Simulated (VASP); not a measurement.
# CaZn3 (Pm-3m) in VASP: further runs, part 2 of 2

VASP 6.6.1.

## Step 3: Single point, r2SCAN

This run uses another cell than the first one, of 20.36 Å³/atom, 1.020 times its volume.

The input, POSCAR:

```
CaZn3
1.0
    4.3348400000      0.0000000000      0.0000000000
    0.0000000000      4.3348400000      0.0000000000
    0.0000000000      0.0000000000      4.3348400000
Ca Zn
1 3
Direct
    0.0000000000      0.0000000000      0.0000000000
    0.5000000000      0.5000000000      0.0000000000
    0.5000000000      0.0000000000      0.5000000000
    0.0000000000      0.5000000000      0.5000000000
```

The input, INCAR.step1:

```
SYSTEM = CaZn3
PREC = Accurate ; ENCUT = 520
ISMEAR = -1 ; SIGMA = 0.1
LREAL = .FALSE. ; LASPH = .TRUE.
NELM = 100 ; NBANDS = 31
GGA = PE ; ALGO = Normal
EDIFF = 1E-4 ; LWAVE = .TRUE.
LCHARG = .FALSE.
```

The input, INCAR.step2:

```
SYSTEM = CaZn3
PREC = Accurate ; ENCUT = 520
EDIFF = 1E-6 ; ISMEAR = -1
SIGMA = 0.1 ; LREAL = .FALSE.
LASPH = .TRUE. ; NELM = 100
ALGO = Normal ; ISIF = 2
LWAVE = .FALSE. ; LCHARG = .TRUE.
METAGGA = R2SCAN ; LMIXTAU = .TRUE.
LELF = .TRUE. ; LVHAR = .TRUE.
NBANDS = 31 ; ISTART = 1
```

The input, KPOINTS:

```
regular mesh
0
G
  5 5 5
  0 0 0
```

Potentials or basis: VASP PAW PBE potentials, release 64 (Ca_sv, Zn).

Started as:

```console
$ cat potpaw_PBE.64/Ca_sv/POTCAR potpaw_PBE.64/Zn/POTCAR > POTCAR
$ cp INCAR.step1 INCAR
$ mpirun -np 1 vasp_std > vasp.out
$ cp INCAR.step2 INCAR
$ mpirun -np 1 vasp_std > vasp.out
```

OUTCAR:

```text
SYSTEM = CaZn3
   PREC = Accurate
   ENCUT = 520
   EDIFF = 1E-6
   ISMEAR = -1
   LREAL = .FALSE.
   LASPH = .TRUE.
   NELM = 100
   ISIF = 2
   METAGGA = R2SCAN
   ISTART = 1

 ion  position               nearest neighbor table
   1  0.000  0.000  0.000-   2 3.07   3 3.07   4 3.07   3 3.07   4 3.07   2 3.07   4 3.07   4 3.07
                             2 3.07   3 3.07   3 3.07   2 3.07
   2  0.500  0.500  0.000-   1 3.07   1 3.07   1 3.07   1 3.07
   3  0.500  0.000  0.500-   1 3.07   1 3.07   1 3.07   1 3.07
   4  0.000  0.500  0.500-   1 3.07   1 3.07   1 3.07   1 3.07

  LATTYP: Found a simple cubic cell.
 ALAT       =     4.3348400000

  Lattice vectors:

 A1 = (   4.3348400000,   0.0000000000,   0.0000000000)
 A2 = (   0.0000000000,   4.3348400000,   0.0000000000)
 A3 = (   0.0000000000,   0.0000000000,   4.3348400000)

Analysis of symmetry for initial positions (statically):
=====================================================================
 Subroutine PRICEL returns:
 Original cell was already a primitive cell.

 Routine SETGRP: Setting up the symmetry group for a
 simple cubic supercell.

 Subroutine GETGRP returns: Found 48 space group operations
 (whereof 48 operations were pure point group operations)
 out of a pool of 48 trial point group operations.

The static configuration has the point symmetry O_h .

Analysis of symmetry for dynamics (positions and initial velocities):
=====================================================================
 Subroutine PRICEL returns:
 Original cell was already a primitive cell.

 Routine SETGRP: Setting up the symmetry group for a
 simple cubic supercell.
[... 104 lines left out ...]
   PSTRESS=    0.0 pullay stress
   NELECT =      46.0000    total number of electrons
   NUPDOWN=      -1.0000    fix difference up-down
   EMIN   =  10.00;   EMAX   =-10.00  energy-range for DOS
   EFERMI =   0.00;   METHOD = LEGACY
   ISMEAR =    -1;   SIGMA  =   0.10  broadening in eV -4-tet -1-fermi 0-gaus
   EFERMI_NEDOS =   21; number of points for ismear=-14 and -15
   IALGO  =     38    algorithm
   IMIX   =      4    mixing-type and parameters
     AMIX     =   0.40;   BMIX     =  1.00
     AMIX_MAG =   1.60;   BMIX_MAG =  1.00
  volume/ion in A,a.u.               =      20.36       137.42
  Fermi-wavevector in a.u.,A,eV,Ry     =   1.353176  2.557132 24.913437  1.831086
  Thomas-Fermi vector in A             =   2.480453
   LORBIT       =      0    0 simple, 1 ext, 2 COOP (PROOUT), +10 PAW based schemes
   METAGGA = R2SCAN    functional components
   LHFCALC =     F    Hartree Fock is set to
   AEXX    =    0.0000 exact exchange contribution
   IVDW    =     0    specifies the selected vdW correction
   LEPSILON=     F    determine dielectric tensor
   LRPA    =     F    only Hartree local field effects (RPA)
 non-spin polarized calculation
  energy-cutoff  :      520.00
  volume of cell :       81.46
 maximum number of plane-waves:      2221
   NGX = 17   NGY = 17   NGZ = 17

 number of electron      46.0000029 magnetization

 Free energy of the ion-electron system (eV)
  ---------------------------------------------------
  ext. energy  EPLUGINS =         0.00000000
  ---------------------------------------------------
  free energy    TOTEN  =       -33.95049783 eV

  energy without entropy =      -33.87698900  energy(sigma->0) =      -33.91374341

 E-fermi :   2.4389     XC(G=0): -11.0015

 val. band max:        2.3782151256   @ k =   0.4000   0.4000   0.4000
 cond. band min:       2.5324889916   @ k =   0.4000   0.2000   0.2000
 fundamental gap:      0.1542738660
 Fermi energy:         2.4388751677

 k-point     1 :       0.0000    0.0000    0.0000
  band No.  band energies     occupation
      1     -40.1199      2.00000
      2     -20.2974      2.00000
      3     -20.2974      2.00000
      4     -20.2974      2.00000
      5      -5.8671      2.00000
      6      -5.3077      2.00000
[... 329 lines left out ...]
     30       8.5379      0.00000
     31       8.5379      0.00000

------------------------ aborting loop because EDIFF is reached ----------------------------------------

  FORCE on cell =-STRESS in cart. coord.  units (eV):
  Direction    XX          YY          ZZ          XY          YZ          ZX
  --------------------------------------------------------------------------------------
  -------------------------------------------------------------------------------------
  Total       -0.8031448     -0.8031448     -0.8031448     -0.0000000     -0.0000000      0.0000000
  in kB      -15.7973862    -15.7973862    -15.7973862     -0.0000000     -0.0000000      0.0000000
  external PRESSURE =     -15.7973862 kB  Pullay stress =       0.0000000 kB

 VOLUME and BASIS-vectors are now :
 -----------------------------------------------------------------------------
  energy-cutoff  :      520.00
  volume of cell :       81.46
      direct lattice vectors                 reciprocal lattice vectors
     4.334840000  0.000000000  0.000000000     0.230689022  0.000000000  0.000000000
     0.000000000  4.334840000  0.000000000     0.000000000  0.230689022  0.000000000
     0.000000000  0.000000000  4.334840000     0.000000000  0.000000000  0.230689022

 POSITION                                       TOTAL-FORCE (eV/Angst)
 -----------------------------------------------------------------------------------
      0.00000      0.00000      0.00000         0.000000      0.000000      0.000000
      2.16742      2.16742      0.00000         0.000000      0.000000      0.000000
      2.16742      0.00000      2.16742         0.000000      0.000000      0.000000
      0.00000      2.16742      2.16742         0.000000      0.000000      0.000000
 -----------------------------------------------------------------------------------
    total drift:                                0.000000     -0.000000     -0.000000

  FREE ENERGIE OF THE ION-ELECTRON SYSTEM (eV)
  ---------------------------------------------------
  free  energy   TOTEN  =       -33.9504978289 eV

  energy  without entropy=      -33.8769889998  energy(sigma->0) =      -33.91374341
```

Wall time 55 s (1 thread of AMD EPYC 9R45 (Zen 5), shared host); peak memory 0.16 GiB.

What came out:

```yaml
Free_energy: -33.9505 eV
Pressure: -1.6 GPa
Band_gap_on_the_k_mesh: zero (band 23 reaches 2.89 eV, above the bottom of band 24 at 1.66 eV)
```

Levels at points of the mesh, in eV from the Fermi level:
```tsv
k point	band 19	band 20	band 21	band 22	band 23	band 24	band 25	band 26
(0.00, 0.00, 0.00)	-7.05	-7.05	-0.69	-0.69	0.09	0.09	0.09	4.13
```

Caveat: the PAW data sets were made with another functional, which shifts forces and pressure a little.

## Step 4: Single point, r2SCAN

This run uses another cell than the first one, of 20.77 Å³/atom, 1.041 times its volume.

The input, POSCAR:

```
CaZn3
1.0
    4.3635483863      0.0000000000      0.0000000000
    0.0000000000      4.3635483863      0.0000000000
    0.0000000000      0.0000000000      4.3635483863
Ca Zn
1 3
Direct
    0.0000000000      0.0000000000      0.0000000000
    0.5000000000      0.5000000000      0.0000000000
    0.5000000000      0.0000000000      0.5000000000
    0.0000000000      0.5000000000      0.5000000000
```

The input, INCAR.step1:

```
PREC     = Accurate       # precision mode
ENCUT    = 520            # plane-wave cutoff, eV
ISMEAR   = -1             # smearing method
SIGMA    = 0.1            # smearing width, eV
LREAL    = F              # projectors in reciprocal space
LASPH    = T              # aspherical terms in the spheres
NELM     = 80             # most SCF steps
NBANDS   = 31             # bands
GGA      = PE             # functional
ALGO     = Normal         # electronic algorithm
EDIFF    = 1E-4           # SCF threshold, eV
LWAVE    = T              # write WAVECAR
LCHARG   = F              # write CHGCAR
```

The input, INCAR.step2:

```
PREC     = Accurate       # precision mode
ENCUT    = 520            # plane-wave cutoff, eV
EDIFF    = 1E-6           # SCF threshold, eV
ISMEAR   = -1             # smearing method
SIGMA    = 0.1            # smearing width, eV
LREAL    = F              # projectors in reciprocal space
LASPH    = T              # aspherical terms in the spheres
NELM     = 80             # most SCF steps
ALGO     = Normal         # electronic algorithm
ISIF     = 2              # what is computed and relaxed
LWAVE    = F              # write WAVECAR
LCHARG   = T              # write CHGCAR
METAGGA  = R2SCAN         # meta-GGA
LMIXTAU  = T            
LELF     = T              # ELF
LVHAR    = T            
NBANDS   = 31             # bands
ISTART   = 1
```

The input, KPOINTS:

```
regular mesh
0
Gamma
  5 5 5
```

Started as:

```console
$ cat potpaw_PBE.64/Ca_sv/POTCAR potpaw_PBE.64/Zn/POTCAR > POTCAR
$ cp INCAR.step1 INCAR
$ mpirun -np 1 vasp_std > vasp.out
$ cp INCAR.step2 INCAR
$ mpirun -np 1 vasp_std > vasp.out
```

It took 60 s on 1 thread of AMD EPYC 9R45 (Zen 5), shared host; peak memory 0.16 GiB.

It converged, with:

```yaml
Free_energy: -33.9308 eV
Pressure: -2.3 GPa
Band_gap_on_the_k_mesh: zero (band 23 reaches 2.80 eV, above the bottom of band 24 at 1.56 eV)
```

Levels at points of the mesh, in eV from the Fermi level:
| k point | band 19 | band 20 | band 21 | band 22 | band 23 | band 24 | band 25 | band 26 |
| --- | --- | --- | --- | --- | --- | --- | --- | --- |
| (0.00, 0.00, 0.00) | -7.05 | -7.05 | -0.72 | -0.72 | 0.10 | 0.10 | 0.10 | 4.07 |

Caveat: the PAW data sets were made with another functional, which shifts forces and pressure a little.

## Step 5: Overview

| cell | gap on the mesh (eV) | pressure (GPa) |
| --- | --- | --- |
| a = 4.306 Å, 4 atoms | none | -0.7 |
| a = 4.335 Å, 4 atoms | none | -1.6 |
| a = 4.364 Å, 4 atoms | none | -2.3 |

Alike in all rows: task single point; level r2SCAN; potentials or basis VASP PAW PBE potentials, release 64 (Ca_sv, Zn); no spin polarisation; k mesh 5 × 5 × 5; cutoff (eV) 520; smearing fermi-dirac 0.1 eV.

Caveats: the PAW data sets were made with another functional, which shifts forces and pressure a little.

Absolute energies hang on the potentials; compare differences alone.
